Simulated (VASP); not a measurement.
# Si (P6/mmm) in VASP: further runs

The runs below take Si through single point, with PBE.

All numbers are computed with VASP 6.6.1; they aren't measurements. Logs are shortened: lines on timing, memory, paths and dates and some standing lists are left out, and cuts for length are marked.

## (1) The cell of the first run

It takes space group P6/mmm (No. 191, hexagonal). Conventional cell: a = 2.621 Å, b = 2.621 Å, c = 2.405 Å, α = 90.00°, β = 90.00°, γ = 120.00°. Si (site symmetry 6/mmm) has 8 Si at 2.40 to 2.62 Å as nearest neighbours.

This isn't the form of Si at room conditions, which is diamond.

## (2) Single point, PBE (strain +0.000 along x and y, -0.025 along z, atoms carried along)

Contents of INCAR:

```
PREC = Accurate
ENCUT = 520
EDIFF = 1E-6
ISMEAR = 0
SIGMA = 0.15
LREAL = False
LASPH = True
NELM = 60
ALGO = Normal
ISIF = 2
LWAVE = False
LCHARG = False
GGA = PE
NBANDS = 8
```

Contents of KPOINTS:

```
Automatic mesh
0
Gamma
  24 24 20
```

Contents of POSCAR:

```
Si
1.0
    2.6205428149      0.0000000000      0.0000000000
   -1.3102714075      2.2694566494      0.0000000000
    0.0000000000      0.0000000000      2.4046955302
Si
1
Direct
    0.0000000000      0.0000000000      0.0000000000
```

Potentials or basis: VASP PAW PBE potentials, release 64 (Si).

Started as:

```sh
cat potpaw_PBE.64/Si/POTCAR > POTCAR
mpirun -np 1 vasp_std > vasp.out
```

OUTCAR:

```text
PREC = Accurate
   ENCUT = 520
   EDIFF = 1E-6
   ISMEAR = 0
   LREAL = False
   LASPH = True
   NELM = 60
   ISIF = 2
   GGA = PE

 ion  position               nearest neighbor table
   1  0.000  0.000  0.000-

  LATTYP: Found a hexagonal cell.
 ALAT       =     2.6205428149
 C/A-ratio  =     0.9176326052

  Lattice vectors:

 A1 = (   2.6205428149,   0.0000000000,   0.0000000000)
 A2 = (  -1.3102714075,   2.2694566494,   0.0000000000)
 A3 = (   0.0000000000,   0.0000000000,   2.4046955302)

Analysis of symmetry for initial positions (statically):
=====================================================================
 Subroutine PRICEL returns:
 Original cell was already a primitive cell.

 Routine SETGRP: Setting up the symmetry group for a
 hexagonal supercell.

 Subroutine GETGRP returns: Found 24 space group operations
 (whereof 24 operations were pure point group operations)
 out of a pool of 24 trial point group operations.

The static configuration has the point symmetry D_6h.

Analysis of symmetry for dynamics (positions and initial velocities):
=====================================================================
 Subroutine PRICEL returns:
 Original cell was already a primitive cell.

 Routine SETGRP: Setting up the symmetry group for a
 hexagonal supercell.

 Subroutine GETGRP returns: Found 24 space group operations
 (whereof 24 operations were pure point group operations)
 out of a pool of 24 trial point group operations.

The dynamic configuration has the point symmetry D_6h.

 Subroutine INISYM returns: Found 24 space group operations
 (whereof 24 operations are pure point group operations),
 and found     1 'primitive' translations

----------------------------------------------------------------------------------------

                                     Primitive cell

  volume of cell :      14.3012

  direct lattice vectors                    reciprocal lattice vectors
     2.620542815  0.000000000  0.000000000     0.381600329  0.220317053  0.000000000
    -1.310271407  2.269456649  0.000000000     0.000000000  0.440634105  0.000000000
     0.000000000  0.000000000  2.404695530     0.000000000  0.000000000  0.415853062

  length of vectors
     2.620542815  2.620542815  2.404695530     0.440634105  0.440634105  0.415853062

  position of ions in fractional coordinates (direct lattice)
     0.000000000  0.000000000  0.000000000

  ion indices of the primitive-cell ions
   primitive index   ion index
                 1           1

----------------------------------------------------------------------------------------

 KPOINTS: Automatic mesh

Automatic generation of k-mesh.
 Grid dimensions read from file:
 generate k-points for:   24   24   20

 Generating k-lattice:

  Cartesian coordinates                     Fractional coordinates (reciprocal lattice)
     0.015900014  0.009179877  0.000000000     0.041666667  0.000000000  0.000000000
     0.000000000  0.018359754  0.000000000     0.000000000  0.041666667  0.000000000
     0.000000000  0.000000000  0.020792653     0.000000000  0.000000000  0.050000000

  Length of vectors
     0.018359754  0.018359754  0.020792653

  Shift w.r.t. Gamma in fractional coordinates (k-lattice)
     0.000000000  0.000000000  0.000000000

 Subroutine IBZKPT returns following result:
 ===========================================

 Found    671 irreducible k-points:

 Following reciprocal coordinates:
            Coordinates               Weight
  0.000000  0.000000  0.000000      1.000000
  0.041667 -0.000000  0.000000      6.000000
  0.083333  0.000000  0.000000      6.000000
  0.125000  0.000000  0.000000      6.000000
  0.166667 -0.000000  0.000000      6.000000
  0.208333 -0.000000  0.000000      6.000000
[... 16 lines left out ...]
  0.416667  0.041667  0.000000     12.000000
  0.458333  0.041667  0.000000     12.000000
 [... further k-points ...]
   k-points           NKPTS =    671   k-points in BZ     NKDIM =    671   number of bands    NBANDS=      8
   number of dos      NEDOS =    301   number of ions     NIONS =      1
   total plane-waves  NPLWV =   7200
   dimension x,y,z NGX =    20 NGY =   20 NGZ =   18
   dimension x,y,z NGXF=    40 NGYF=   40 NGZF=   36
   ions per type =               1
   NGX,Y,Z   is equivalent  to a cutoff of  12.69, 12.69, 12.44 a.u.
   NGXF,Y,Z  is equivalent  to a cutoff of  25.38, 25.38, 24.89 a.u.
 SYSTEM =  unknown system
   PREC   = accura    normal or accurate (medium, high low for compatibility)
   ISTART =      0    job   : 0-new  1-cont  2-samecut
   ICHARG =      2    charge: 1-file 2-atom 10-const
   ISPIN  =      1    spin polarized calculation?
   LNONCOLLINEAR =      F non collinear calculations
   LSORBIT =      F    spin-orbit coupling
   LASPH  =      T    aspherical Exc in radial PAW
   ENCUT  =  520.0 eV  38.22 Ry    6.18 a.u.   4.87  4.87  4.47*2*pi/ulx,y,z
   NELM   =     60;   NELMIN=  2; NELMDL= -5     # of ELM steps
   EDIFF  = 0.1E-05   stopping-criterion for ELM
   LREAL  =      F    real-space projection
   EDIFFG = 0.1E-04   stopping-criterion for IOM
   NSW    =      0    number of steps for IOM
   IBRION =     -1    ionic relax: 0-MD 1-quasi-New 2-CG
   NFREE  =      0    steps in history (QN), initial steepest desc. (CG)
   ISIF   =      2    stress and relaxation
   ISYM   =      2    0-nonsym 1-usesym 2-fastsym
   POTIM  = 0.5000    time-step for ionic-motion
   TEBEG  =    0.0;   TEEND  =   0.0 temperature during run
   PSTRESS=    0.0 pullay stress
   NELECT =       4.0000    total number of electrons
   NUPDOWN=      -1.0000    fix difference up-down
   EMIN   =  10.00;   EMAX   =-10.00  energy-range for DOS
   EFERMI =   0.00;   METHOD = LEGACY
   ISMEAR =     0;   SIGMA  =   0.15  broadening in eV -4-tet -1-fermi 0-gaus
   EFERMI_NEDOS =   21; number of points for ismear=-14 and -15
   IALGO  =     38    algorithm
   IMIX   =      4    mixing-type and parameters
     AMIX     =   0.40;   BMIX     =  1.00
     AMIX_MAG =   1.60;   BMIX_MAG =  1.00
  volume/ion in A,a.u.               =      14.30        96.51
  Fermi-wavevector in a.u.,A,eV,Ry     =   1.070624  2.023186 15.595492  1.146236
  Thomas-Fermi vector in A             =   2.206340
   LORBIT       =      0    0 simple, 1 ext, 2 COOP (PROOUT), +10 PAW based schemes
   GGA     = PE    functional components
   LHFCALC =     F    Hartree Fock is set to
   AEXX    =    0.0000 exact exchange contribution
   IVDW    =     0    specifies the selected vdW correction
   LEPSILON=     F    determine dielectric tensor
   LRPA    =     F    only Hartree local field effects (RPA)
 non-spin polarized calculation
 Gauss-broadening in eV      SIGMA  =   0.15
  energy-cutoff  :      520.00
  volume of cell :       14.30
 maximum number of plane-waves:       399
 NGX is ok and might be reduce to    20
   NGX =  9   NGY =  9   NGZ =  9

 number of electron       4.0000000 magnetization

 Free energy of the ion-electron system (eV)
  ---------------------------------------------------
  ext. energy  EPLUGINS =         0.00000000
  ---------------------------------------------------
  free energy    TOTEN  =        -5.09786315 eV

  energy without entropy =       -5.09344199  energy(sigma->0) =       -5.09565257

 E-fermi :  10.0621     XC(G=0): -11.1724

 val. band max:       10.0529158319   @ k =   0.2083   0.2083   0.1000
 cond. band min:      10.0696881990   @ k =   0.3333   0.1667   0.0500
 fundamental gap:      0.0167723670
 Fermi energy:        10.0621431750

 k-point     1 :       0.0000    0.0000    0.0000
  band No.  band energies     occupation
      1      -4.3350      2.00000
      2      17.7759      0.00000
      3      19.0327      0.00000
      4      20.1826      0.00000
      5      20.1826      0.00000
      6      22.1364      0.00000
      7      22.1364      0.00000
      8      27.5029      0.00000

 k-point     2 :       0.0417   -0.0000    0.0000
  band No.  band energies     occupation
      1      -4.2863      2.00000
      2      17.5207      0.00000
      3      19.0733      0.00000
      4      19.7878      0.00000
      5      19.8772      0.00000
      6      22.1718      0.00000
      7      22.6158      0.00000
      8      28.0536      0.00000

 k-point     3 :       0.0833    0.0000    0.0000
  band No.  band energies     occupation
      1      -4.1401      2.00000
      2      16.7085      0.00000
      3      19.0633      0.00000
      4      19.1949      0.00000
      5      19.3141      0.00000
      6      22.2630      0.00000
      7      23.5939      0.00000
      8      29.3845      0.00000

 k-point     4 :       0.1250    0.0000    0.0000
  band No.  band energies     occupation
      1      -3.8967      2.00000
      2      15.4289      0.00000
      3      18.3235      0.00000
      4      18.8216      0.00000
      5      19.3974      0.00000
      6      22.4258      0.00000
      7      24.7552      0.00000
      8      30.6616      0.00000

 k-point     5 :       0.1667   -0.0000    0.0000
  band No.  band energies     occupation
      1      -3.5567      2.00000
      2      13.9220      0.00000
      3      17.6363      0.00000
      4      18.3885      0.00000
      5      19.6802      0.00000
      6      22.6876      0.00000
      7      26.0292      0.00000
      8      31.5142      0.00000

 k-point     6 :       0.2083   -0.0000    0.0000
  band No.  band energies     occupation
      1      -3.1205      2.00000
      2      12.3458      0.00000
      3      17.0202      0.00000
      4      17.9782      0.00000
      5      20.0427      0.00000
      6      23.0597      0.00000
      7      27.3934      0.00000
      8      32.2920      0.00000

 k-point     7 :       0.2500    0.0000    0.0000
  band No.  band energies     occupation
      1      -2.5890      2.00000
      2      10.7739      0.00000
      3      16.4820      0.00000
      4      17.5901      0.00000
      5      20.4833      0.00000
      6      23.5413      0.00000
      7      28.8344      0.00000
      8      31.8760      0.00000

 k-point     8 :       0.2917   -0.0000    0.0000
  band No.  band energies     occupation
      1      -1.9635      2.00000
      2       9.2418      2.00000
      3      16.0247      0.00000
      4      17.2365      0.00000
      5      20.9998      0.00000
      6      24.1254      0.00000
      7      30.3374      0.00000
      8      30.6618      0.00000

 k-point     9 :       0.3333   -0.0000    0.0000
  band No.  band energies     occupation
      1      -1.2455      2.00000
      2       7.7687      2.00000
      3      15.6495      0.00000
      4      16.9306      0.00000
      5      21.5878      0.00000
      6      24.8018      0.00000
      7      29.4783      0.00000
      8      31.8799      0.00000

 k-point    10 :       0.3750   -0.0000    0.0000
  band No.  band energies     occupation
      1      -0.4375      2.00000
      2       6.3668      2.00000
      3      15.3573      0.00000
      4      16.6828      0.00000
      5      22.2381      0.00000
      6      25.5546      0.00000
      7      28.3511      0.00000
      8      32.0954      0.00000
[... 78 lines left out ...]
 k-point    18 :       0.2083    0.0417    0.0000
  band No.  band energies     occupation
      1      -2.8303      2.00000
      2      11.5825      0.00000
      3      15.7826      0.00000
      4      18.7021      0.00000
      5      20.2834      0.00000
      6      23.3268      0.00000
      7      27.8628      0.00000
      8      32.4770      0.00000

 k-point    19 :       0.2500    0.0417    0.0000
  band No.  band energies     occupation
      1      -2.2518      2.00000
      2      10.0316      1.22663
      3      15.2776      0.00000
      4      18.3650      0.00000
      5      20.7621      0.00000
      6      23.8557      0.00000
      7      29.2883      0.00000
      8      31.2722      0.00000

 k-point    20 :       0.2917    0.0417    0.0000
  band No.  band energies     occupation
      1      -1.5800      2.00000
      2       8.5292      2.00000
      3      14.8570      0.00000
      4      18.0560      0.00000
      5      21.3148      0.00000
      6      24.4848      0.00000
      7      30.0799      0.00000
      8      30.7513      0.00000

 k-point    21 :       0.3333    0.0417    0.0000
  band No.  band energies     occupation
      1      -0.8167      2.00000
      2       7.0915      2.00000
      3      14.5199      0.00000
      4      17.7927      0.00000
      5      21.9350      0.00000
      6      25.2005      0.00000
      7      28.9277      0.00000
      8      32.0007      0.00000

 k-point    22 :       0.3750    0.0417    0.0000
  band No.  band energies     occupation
      1       0.0343      2.00000
      2       5.7298      2.00000
      3      14.2665      0.00000
      4      17.5869      0.00000
      5      22.6085      0.00000
      6      25.9804      0.00000
      7      27.8444      0.00000
      8      31.6267      0.00000

 k-point    23 :       0.4167    0.0417    0.0000
  band No.  band energies     occupation
      1       0.9634      2.00000
      2       4.4584      2.00000
      3      14.0973      0.00000
      4      17.4460      0.00000
      5      23.2945      0.00000
      6      26.7716      0.00000
      7      26.8805      0.00000
      8      30.7381      0.00000

 k-point    24 :       0.4583    0.0417    0.0000
  band No.  band energies     occupation
      1       1.9077      2.00000
      2       3.3423      2.00000
      3      14.0126      0.00000
      4      17.3745      0.00000
      5      23.8431      0.00000
      6      26.1916      0.00000
      7      27.3980      0.00000
      8      30.0325      0.00000

 [... further k-points ...]
[... 5 lines left out ...]
  --------------------------------------------------------------------------------------
  -------------------------------------------------------------------------------------
  Total        0.4087459      0.4087459      1.0220978     -0.0000000      0.0000000      0.0000000
  in kB       45.7921225     45.7921225    114.5064099     -0.0000000      0.0000000      0.0000000
  external PRESSURE =      68.6968850 kB  Pullay stress =       0.0000000 kB

 VOLUME and BASIS-vectors are now :
 -----------------------------------------------------------------------------
  energy-cutoff  :      520.00
  volume of cell :       14.30
      direct lattice vectors                 reciprocal lattice vectors
     2.620542815  0.000000000  0.000000000     0.381600329  0.220317053  0.000000000
    -1.310271407  2.269456649  0.000000000     0.000000000  0.440634105  0.000000000
     0.000000000  0.000000000  2.404695530     0.000000000  0.000000000  0.415853062

 POSITION                                       TOTAL-FORCE (eV/Angst)
 -----------------------------------------------------------------------------------
      0.00000      0.00000      0.00000         0.000000      0.000000      0.000000
 -----------------------------------------------------------------------------------
    total drift:                               -0.000000     -0.000000      0.000000

  FREE ENERGIE OF THE ION-ELECTRON SYSTEM (eV)
  ---------------------------------------------------
  free  energy   TOTEN  =        -5.0978631517 eV

  energy  without entropy=       -5.0934419913  energy(sigma->0) =       -5.09565257
```

It took 27 s on 1 thread of Intel Xeon 6975P-C (Granite Rapids), shared host; peak memory 0.17 GiB.

What came out:

```
Free energy            : -5.0979 eV
Pressure               : 6.9 GPa
Band gap on the k mesh : none (metal or under the smearing width)
```

Levels at points of the mesh, in eV from the Fermi level:
| k point | band 1 | band 2 | band 3 | band 4 | band 5 | band 6 |
| --- | --- | --- | --- | --- | --- | --- |
| (0.00, 0.00, 0.00) | -14.40 | 7.71 | 8.97 | 10.12 | 10.12 | 12.07 |
| (0.50, 0.00, 0.00) | -7.93 | -7.04 | 4.92 | 6.29 | 13.85 | 15.98 |
| (0.00, 0.00, 0.50) | -9.03 | -7.40 | 14.17 | 14.17 | 15.14 | 15.14 |
| (0.50, 0.00, 0.50) | -2.78 | -2.37 | -1.65 | 1.33 | 9.00 | 12.19 |

(Continued in part 2 of 2.)
